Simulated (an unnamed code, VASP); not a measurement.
# Cross-check of ZrSe2 between VASP and the unnamed code, part 2 of 2

Aim: how closely do two programs agree when they are given the same cell, functional and k mesh?

VASP 6.6.1 and the unnamed code.

So far: The structure; VASP: band structure, B3LYP.

## 3. The unnamed code: band structure, B3LYP

Level of this step: the unnamed code beside VASP: Kohn-Sham DFT, plane waves, B3LYP (unnamed code).

The unnamed code runs on its default PAW (the set named soft_2) files.

The same cell, functional (in two slightly different forms), mesh and smearing now go to the unnamed code, which takes its cutoff from its data sets.

Input file input.yaml:

```yaml
crystal:
  lattice:
    - [3.8111525102, 0.0, 0.0]
    - [-1.9055762551, 3.3005548915, 0.0]
    - [0.0, 0.0, 6.39990689]
  atoms:
    - { symbol: Zr, position: [0.0, 0.0, 0.0] }
    - { symbol: Se, position: [0.66666667, 0.33333333, 0.75588241] }
    - { symbol: Se, position: [0.33333333, 0.66666667, 0.24411759] }
hamiltonian:
  xc: b3lyp
  pseudopotentials: { kind: paw }
kpoints:
  mp_grid: { grid: [4, 4, 2] }
  band_path:
    path:
      - [0.0, 0.0, 0.0]
      - [0.4, 0.0, 0.0]
      - [0.4, 0.2, 0.0]
      - [0.2, 0.2, 0.0]
      - [0.0, 0.0, 0.1]
      - [0.0, 0.0, 0.5]
      - [0.4, 0.0, 0.5]
      - [0.5, 0.0, 0.5]
      - [0.4, 0.2, 0.5]
      - [0.2, 0.2, 0.5]
      - [0.5, 0.0, 0.4]
      - [0.33333, 0.33333, 0.0]
      - [0.33333, 0.33333, 0.5]
    npoints: 1
scf:
  occupations: { method: gaussian, width: 0.02 }
  n_extra_bands: 7
output:
  forces: true
  stress: true
  eigenvalues: true
```

Started as:

```sh
$ dft run input.yaml --threads 4 --pin off --max-ram 9216MiB --backend cpu --events-out ev --progress --plain --runs-dir out
```

Numbers of over 12 decimals in the logs are rounded to 6 here.

Output:

```text
Warning: output.stress: scf.convergence.dr2_threshold = 1e-7 eV (the SCF's general default) is looser than the 3e-10 eV advised for a printed stress (1e-10 eV for each atom of the cell: 3). What an SCF threshold leaves in a stress goes as its square root, and in the free energy as the threshold itself, and one threshold admits the most on a small cell: [figures from the program's tests cut] Set scf.convergence.dr2_threshold to 3e-10 eV or tighter. The threshold is an SCF's pass mark: one that does not reach it within its budget of iterations ends unconverged, or closes short of it on a stop that the run arms, and scf.convergence.dr2_threshold's page says what that costs each kind of run
Warning: output.stress: scf.exx.energy_threshold = 1e-6 eV is looser than the 3e-8 eV advised for a stress under a hybrid functional (1e-8 eV for each atom of the cell: 3). Every SCF of the exchange loop can meet its threshold on dr2 while the loop round them stops early: no threshold on dr2 bounds what that leaves in the stress. Set scf.exx.energy_threshold to 3e-8 eV or tighter. The threshold is the loop's pass mark: a loop that does not reach it within its budget of cycles ends unconverged, and scf.exx.energy_threshold's page has the law
scf.n_extra_bands = 7 over 22 filled bands (N_el = 44.0): the run solves 29 bands
Engine: dft, x86_64-unknown-linux-gnu
Pseudopotentials: kind: paw
Pseudopotential: Zr, paw, valence charge 12, recommended cutoff 420 eV (normal), Zr.paw
Pseudopotential: Se, paw, valence charge 16, recommended cutoff 420 eV (normal), Se.paw
Functional definition: B3LYP
  parameter a0 = 0.2
  parameter ax = 0.72
  parameter ac = 0.81
  exchange = (1 - a0 - ax)*slater_x + ax*b88_x + a0*exact_x
  correlation = (1 - ac)*vwn_rpa_c + ac*lyp_c
Crystal: 3 atoms, lattice volume = 80.504 Å³
Basis set: ecut = 420 eV, 1581 PW (Γ), exchange–correlation on 54×54×90 points (8 copies of the dense FFT grid, shifted against one another)
Bands: 29, of which v1, the nominal top of the filled ones, is band 22 counted from 1 (21 counted from 0)
Symmetry: 12 space group operations
Space group: P-3m1 (ITA 164), of the structure as read, at distance tolerance 4.3e-5 Å
k-points: 8 of 32
Non-local potential: Zr, projectors of the file, l = 0: 3, l = 1: 2, l = 2: 2, l = 3: 2
Non-local potential: Se, projectors of the file, l = 0: 2, l = 1: 2, l = 2: 3, l = 3: 1
PAW form: soft (Blöchl's): semilocal exchange-correlation on the pseudo side does not see the compensation charge
PAW frozen core: Zr, regenerated for the run's functional, and the local potential with it (the file was generated under x = pbe(κ = 0.804, μ = 0.219515), c = pbe(β = 0.066725))
PAW frozen core: Se, regenerated for the run's functional, and the local potential with it (the file was generated under x = pbe(κ = 0.804, μ = 0.219515), c = pbe(β = 0.066725))
PAW one-centre angular grid: Zr, 590 points (default); XC on 64 Gauss nodes
PAW one-centre angular grid: Se, 590 points (default); XC on 64 Gauss nodes
Initial density: superposition of atomic densities (neutral atoms: chi_scale 0, normalization atom), corrected by the library's trained network
Initial wavefunctions: pseudopotential atomic-orbital guess
Functional: x = 0.1 slater + 0.9 b88, c = 0.19 vwn_rpa + 0.81 lyp, warm-up for x = 0.08 slater + 0.72 b88 + 0.2 exact, c = 0.19 vwn_rpa + 0.81 lyp
SCF iter   1: F=—  HF=-15152.737302 eV  |F-HF|=—  |Δ(HF+E_count)|=         —  Δρ=9.16e-3  dr2=1.28e-1  ethr=1.77e-3  ⟨swp⟩=7.2  Hψ=869  notcnv=0
preconditioner: auto → none  [insulator: Δε(μ)=0.605 eV  Ē_g=8.981 eV  σ=0.020 eV  W_gap=1.00  n_scr=22 (ndim 8)  ℏωp=16.6 eV  f_vac=0.100  D(μ)=0.00/eV (n_scr^D=0)]
SCF iter   2: F=—  HF=-15152.746747 eV  |F-HF|=—  |Δ(HF+E_count)|=   9.45e-3  Δρ=8.12e-3  dr2=2.12e-1  ethr=2.92e-4  ⟨swp⟩=4.2  Hψ=623  notcnv=0
iter 3 solved again at ethr=6.37e-6 eV; its pass at ethr=2.92e-4 eV (dr2=2.80e-3 eV) is discarded
SCF iter   3: F=—  HF=-15152.709401 eV  |F-HF|=—  |Δ(HF+E_count)|=   3.73e-2  Δρ=1.91e-3  dr2=2.80e-3  ethr=6.37e-6  ⟨swp⟩=3.1  Hψ=1020  notcnv=0  defer=1
SCF iter   4: F=—  HF=-15152.708624 eV  |F-HF|=—  |Δ(HF+E_count)|=   7.77e-4  Δρ=3.76e-4  dr2=7.44e-5  ethr=6.37e-6  ⟨swp⟩=3.0  Hψ=548  notcnv=0
SCF iter   5: F=-15152.708690 eV  HF=-15152.708676 eV  |F-HF|=1.40e-5  |Δ(HF+E_count)|=   5.24e-5  Δρ=1.87e-4  dr2=1.44e-5  ethr=1.69e-7  ⟨swp⟩=3.0  Hψ=501  notcnv=0
SCF 1 stopped early in 5 iterations: F = -15152.708690 eV  dr2 = 1.44e-5
  greatest PAW one-centre occupation: 1.000 electrons in one spin orbital (limit 2), on the Se atom at site 2 (counted from 0), in its partial waves of l = 2
Initial density: handed on by an earlier stage of this run
Initial wavefunctions: those handed on with the density
Functional: x = 0.08 slater + 0.72 b88 + 0.2 exact, c = 0.19 vwn_rpa + 0.81 lyp
Frozen-core exchange: fock
SCF iter   1: F=—  HF=-15158.244157 eV  |F-HF|=—  |Δ(HF+E_count)|=         —  Δρ=7.80e-3  dr2=1.69e-1  ethr=3.28e-7  ⟨swp⟩=8.1  Hψ=1128  notcnv=0
preconditioner: auto → none  [insulator: Δε(μ)=1.737 eV  Ē_g=10.742 eV  σ=0.020 eV  W_gap=1.00  n_scr=22 (ndim 8)  ℏωp=16.6 eV  f_vac=0.104  D(μ)=0.00/eV (n_scr^D=0)]
SCF iter   2: F=—  HF=-15158.202962 eV  |F-HF|=—  |Δ(HF+E_count)|=   4.12e-2  Δρ=2.27e-3  dr2=1.46e-2  ethr=3.28e-7  ⟨swp⟩=5.0  Hψ=908  notcnv=0
SCF iter   3: F=—  HF=-15158.212344 eV  |F-HF|=—  |Δ(HF+E_count)|=   9.38e-3  Δρ=1.71e-3  dr2=5.84e-3  ethr=3.28e-7  ⟨swp⟩=4.4  Hψ=835  notcnv=0
SCF iter   4: F=—  HF=-15158.211130 eV  |F-HF|=—  |Δ(HF+E_count)|=   1.21e-3  Δρ=5.48e-4  dr2=2.15e-4  ethr=3.28e-7  ⟨swp⟩=4.0  Hψ=705  notcnv=0
SCF iter   5: F=—  HF=-15158.211756 eV  |F-HF|=—  |Δ(HF+E_count)|=   6.26e-4  Δρ=3.53e-4  dr2=4.06e-4  ethr=2.58e-7  ⟨swp⟩=4.0  Hψ=520  notcnv=0
SCF iter   6: F=—  HF=-15158.211675 eV  |F-HF|=—  |Δ(HF+E_count)|=   8.16e-5  Δρ=1.01e-4  dr2=3.96e-5  ethr=2.58e-7  ⟨swp⟩=3.0  Hψ=452  notcnv=0
SCF iter   7: F=-15158.211668 eV  HF=-15158.211668 eV  |F-HF|=1.30e-7  |Δ(HF+E_count)|=   6.53e-6  Δρ=1.10e-5  dr2=1.84e-6  ethr=6.86e-8  ⟨swp⟩=3.0  Hψ=434  notcnv=0
SCF 2 stopped early in 7 iterations: F = -15158.211668 eV  dr2 = 1.84e-6
  Residual-converged pass: ⟨swp⟩=4.0  Hψ=714  notcnv=0  max |occ|·‖R‖ = 6.2e-6 eV (tolerance 6.7e-6 eV)  dr2=1.87e-6  dr2_onsite=5.08e-8  max |Δocc| = 0.0e0
hybrid outer 1: dexx = +1.342e-2 eV, tail = 6.29e-5 eV
Frozen-core exchange: fock
SCF iter   1: F=—  HF=-15158.211900 eV  |F-HF|=—  |Δ(HF+E_count)|=         —  Δρ=4.84e-5  dr2=1.82e-6  ethr=7.15e-7  ⟨swp⟩=3.8  Hψ=516  notcnv=0
preconditioner: auto → none  [insulator: Δε(μ)=1.547 eV  Ē_g=10.587 eV  σ=0.020 eV  W_gap=1.00  n_scr=22 (ndim 8)  ℏωp=16.6 eV  f_vac=0.104  D(μ)=0.00/eV (n_scr^D=0)]
SCF iter   2: F=—  HF=-15158.211901 eV  |F-HF|=—  |Δ(HF+E_count)|=   4.31e-7  Δρ=1.88e-5  dr2=4.38e-7  ethr=3.76e-9  ⟨swp⟩=4.0  Hψ=649  notcnv=0
SCF iter   3: F=—  HF=-15158.211901 eV  |F-HF|=—  |Δ(HF+E_count)|=   5.02e-8  Δρ=5.30e-6  dr2=1.69e-7  ethr=6.11e-10  ⟨swp⟩=3.0  Hψ=445  notcnv=0
SCF iter   4: F=—  HF=-15158.211902 eV  |F-HF|=—  |Δ(HF+E_count)|=   8.50e-7  Δρ=6.81e-6  dr2=6.31e-8  ethr=3.75e-11  ⟨swp⟩=5.0  Hψ=827  notcnv=0
SCF iter   5: F=—  HF=-15158.211901 eV  |F-HF|=—  |Δ(HF+E_count)|=   1.39e-8  Δρ=2.09e-6  dr2=1.21e-8  ethr=3.75e-11  ⟨swp⟩=3.0  Hψ=468  notcnv=0
SCF iter   6: F=—  HF=-15158.211902 eV  |F-HF|=—  |Δ(HF+E_count)|=   2.77e-8  Δρ=1.26e-6  dr2=1.24e-9  ethr=1.49e-11  ⟨swp⟩=4.0  Hψ=505  notcnv=0
SCF iter   7: F=-15158.211902 eV  HF=-15158.211902 eV  |F-HF|=1.56e-10  |Δ(HF+E_count)|=   1.55e-9  Δρ=5.84e-7  dr2=2.67e-10  ethr=2.05e-12  ⟨swp⟩=3.8  Hψ=483  notcnv=0
SCF 3 converged in 7 iterations: F = -15158.211902 eV  dr2 = 2.67e-10
  Residual-converged pass: ⟨swp⟩=2.8  Hψ=565  notcnv=0  max |occ|·‖R‖ = 5.1e-7 eV (tolerance 5.1e-7 eV)  dr2=2.70e-10  dr2_onsite=1.10e-11  max |Δocc| = 0.0e0
hybrid outer 2: dexx = +1.177e-6 eV, tail = 2.13e-8 eV, Δε = 8.64e-4 eV (about 2.80e-5 eV left of the loop's levels), ΔF = 5.76e-3 eV/Å (tail 8.36e-4)
NSCF: frozen V_eff on 13 k-points
hybrid SCF converged: 2 outer / 14 inner (+5 warm-up), last move |dexx| = 1.18e-6 eV, tail = 2.13e-8 eV
Stability not checked: this state was not tested for a lower state beside it, because the functional holds exact exchange (a hybrid, or Hartree-Fock), whose exchange loop this test does not read (fock_operator; see scf.lower_state_search)
Free energy (F): -15158.211902 eV
Frozen-core exchange: fock
Harris-Foulkes:  -15158.211902 eV  (|F-HF|=1.56e-10)
Internal energy: -15158.211902 eV  (E = F + TS)
E sigma→0 (E₀):  -15158.211902 eV
Fermi energy:    8.412649 eV
--- Per-component energies (eV) ---
  E_band       = -1024.167128
  E_kinetic    = 570.944802
  E_local      = -6095.898112  (includes V_loc(G=0)·N_el)
  E_nonlocal   = -1119.608515
  E_hartree    = 2878.635992
  E_xc         = -303.217073
  E_vxc        = -314.813905  (∫ρ·V_xc dr)
  E_exx        = -149.028596  (= α·E_x^exact, valence–valence)
  E_paw        = -6724.331524  (= ΣΔE_a)
  E_vpaw       = 475.994503  (= ΣTr[D̂ρ^β])
  E_aug_tail   = -0.001201  (compensation charges beyond the density's cutoff)
  E_ewald      = -4214.477804
  E_core_change = -1.229870  (= ΣΔE_core)
  E_smearing   = -0.000000  (= −TS)
  E_closure    = 0.000000  (closes the sum)
  Σ components = -15158.211902   (vs F -15158.211902, Δ=1.82e-12)
--- Forces (eV/Å), atoms counted from 1 ---
  atom   1  Zr    -0.00000000     0.00000000     0.00000000
  atom   2  Se     0.00000000     0.00000000    -0.04626667
  atom   3  Se     0.00000000    -0.00000000     0.04626667
  max |Σ_I F_I| component: 4.63e-18 eV/Å
--- Stress (GPa, compression-positive) ---
        3.170151       0.000000       0.000000
        0.000000       3.170151       0.000000
        0.000000       0.000000       1.913419
  P = ⅓ Tr σ = 2.7512 GPa (27.512 kbar)
--- Band table (eV; the first three rows and the last of 8) ---
  k-point 0: bands = [... 18 lower, 4.7550, 7.5271, 7.6390, 7.6390, 9.8767, 9.8767, 10.4524, 13.1927, ... 3 higher]
  k-point 1: bands = [... 18 lower, 4.7895, 5.6527, 7.5149, 7.5149, 9.8589, 9.8589, 10.8402, 13.5031, ... 3 higher]
  k-point 2: bands = [... 18 lower, 4.8367, 4.9784, 6.5683, 7.0326, 9.6971, 11.0021, 11.2133, 12.9710, ... 3 higher]
  k-point 7: bands = [... 18 lower, 4.8612, 5.0898, 5.4641, 6.0494, 10.4642, 10.7587, 11.5872, 12.9527, ... 3 higher]
```

The job ended after 25 s (4 threads of Intel Xeon Platinum 8488C (Sapphire Rapids), shared host; peak memory 0.94 GiB; 86 s of CPU time).

## 4. Side by side

Known differences besides the PAW data sets themselves: exact exchange at q = 0 is treated differently, which shows on coarse meshes; VASP keeps PBE cores, the unnamed code makes them for the functional; the data sets hold 44 valence electrons in the unnamed code (default PAW (the set named soft_2) files) and 24 in VASP; the cutoff is 420 eV in the unnamed code and 400 eV in VASP; VASP's log shows a relativistic correction to its local exchange, the unnamed code's none; VASP takes a coarser grid for exact exchange (PRECFOCK = Fast). Total energies have different zeros and are not compared.

Compared:

```
                     quantity  unnamed  VASP  difference
gap over the path points (eV)   1.547  1.563      -0.016
```

Forces (eV/Å; atoms numbered as in POSCAR):

```
atom       unnamed x, y, z          VASP x, y, z
 Zr1   0.000, 0.000, 0.000   0.000, 0.000, 0.000
 Se2  0.000, 0.000, -0.046  0.000, 0.000, -0.064
 Se3   0.000, 0.000, 0.046   0.000, 0.000, 0.064
```

Levels at points of the path, from each program's valence-band top (eV; 4 filled, then empty):

```
k (reciprocal lattice)                                 unnamed                                    VASP
     0.000 0.000 0.000    -2.88 -0.11 0.00 0.00 2.24 2.24 2.81    -2.89 -0.11 0.00 0.00 2.25 2.25 2.85
     0.400 0.000 0.000  -2.96 -2.66 -1.74 -1.33 1.78 3.70 4.10  -2.94 -2.67 -1.74 -1.33 1.80 3.71 4.11
     0.400 0.200 0.000  -2.78 -2.53 -2.51 -1.85 2.70 3.77 3.88  -2.77 -2.51 -2.50 -1.84 2.71 3.78 3.88
     0.200 0.200 0.000  -3.37 -2.56 -2.20 -1.04 2.58 3.36 4.03  -3.35 -2.54 -2.19 -1.04 2.58 3.36 4.04
     0.000 0.000 0.100  -2.88 -0.29 -0.01 -0.01 2.24 2.24 2.88  -2.88 -0.29 -0.01 -0.01 2.25 2.25 2.90
     0.000 0.000 0.500  -2.85 -1.99 -0.12 -0.12 2.22 2.22 3.20  -2.85 -1.99 -0.12 -0.12 2.23 2.23 3.22
     0.400 0.000 0.500  -2.78 -2.50 -1.18 -1.14 1.64 3.73 4.05  -2.78 -2.49 -1.17 -1.13 1.66 3.73 4.06
     0.500 0.000 0.500  -2.83 -2.69 -1.11 -1.10 1.55 3.77 4.14  -2.83 -2.68 -1.11 -1.09 1.56 3.77 4.16
     0.400 0.200 0.500  -2.79 -2.67 -2.22 -1.58 2.47 3.74 3.75  -2.78 -2.66 -2.21 -1.58 2.47 3.75 3.76
     0.200 0.200 0.500  -2.63 -2.21 -2.19 -1.17 2.74 2.93 4.03  -2.63 -2.20 -2.19 -1.16 2.74 2.94 4.04
```

The forces differ by 8.5 meV/Å r.m.s., which is 28.0 % of the r.m.s. force of 0.03 eV/Å (both taken over all components). Among the levels compared (up to four filled and three empty ones at each point), filled levels agree within 17 meV and empty ones within 32 meV.

## 5. What came out

```yaml
difference_in_gap_over_the_path_points_band_structure_b3lyp: -0.016 eV
r_m_s_force_difference_band_structure_b3lyp: 8.5 meV/Å
```

In words: The r.m.s. force difference is 8.5 meV/Å (band structure, B3LYP), within the 12 meV/Å picked in this series as the mark of a large difference. How closely two codes agree says nothing of how well the functional describes the real material.

[Lines on the potential files, build, host, timing and source positions are cut from VASP's logs without a mark.]

[Logs are printed without paths, hosts, clocks, repeated set-up lines and the standing remarks that a program may print on its own settings, such as how far it seeks lower states.]

[Hosts, paths, dates, database ids (printed as entryN), source tags and the programs' standing remarks are cut or masked in the printed files.]
